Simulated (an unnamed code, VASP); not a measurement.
# One calculation of NbW, two programs

File INCAR:

```
SYSTEM = NbW
ALGO = Normal
EDIFF = 1E-8
ENCUT = 520
ISIF = 2
ISMEAR = -1
LASPH = .TRUE.
LCHARG = .FALSE.
LEFG = .TRUE.
LREAL = .FALSE.
LWAVE = .FALSE.
NBANDS = 20
NELM = 100
PREC = Accurate
SIGMA = 0.1
```

The input KPOINTS:

```
k-points
0
G
  7 7 4
  0 0 0
```

The input POSCAR:

```
NbW
1.0
    1.6438400000     -2.2535000000      0.0190100000
    1.6188600000      2.2357400000     -0.0137500000
    0.0074700000     -0.0331300000      4.6565300000
Nb W
1 1
Direct
    0.0087400000      0.0153600000      0.9999600000
    0.4984800000      0.4872200000      0.4899700000
```

Input for the unnamed code:

```yaml
crystal:
  lattice:
    - [1.64384, -2.2535, 0.01901]
    - [1.61886, 2.23574, -0.01375]
    - [0.00747, -0.03313, 4.65653]
  atoms:
    - { symbol: Nb, position: [0.008740000000000001, 0.01536, 0.9999599999999998] }
    - { symbol: W, position: [0.49848, 0.48722, 0.48997000000000007] }
basis:
  ecutwfc: 462.593566181796
kpoints:
  mp_grid:
    grid: [7, 7, 4]
hamiltonian:
  xc: lda
scf:
  occupations:
    method: fermi_dirac
    width: 0.1
output:
  write_density: true
  dos:
    de: 0.05
    method:
      smearing:
        sigma: 0.1
    projected: true
  efg: {}
```

The cell comes from a database or a generator and needn't be the stable form of this composition.

Alike in both runs: task electric field gradients; functional LDA; k mesh 7 × 7 × 4; occupations fermi-dirac, width 0.1 eV; no spin polarisation.

|  | VASP | unnamed code |
| --- | --- | --- |
| version | VASP 6.6.1 | unnamed code |
| potentials or method | VASP PAW LDA potentials, release 64 (Nb_sv, W_sv) | plane waves, PAW |
| plane-wave cutoff (eV) | 520 | 463 |
| valence electrons in the cell | 27 | 27 |

```csv
,VASP,unnamed code,unnamed code less VASP
gap on the k mesh at the Fermi level (eV),none,none,-
Vzz of the field gradient on the site that differs most (V/Å²),-32.4,28.4,+60.79
```

A gap of «none» marks a metal or a gap that the smearing closes. One of these differences is far larger than is usual between the two programs; its cause wasn't traced. The unnamed code warned: «gradients_without_spin_orbit».

The runs have no spin-orbit coupling, so splittings on W are missing.
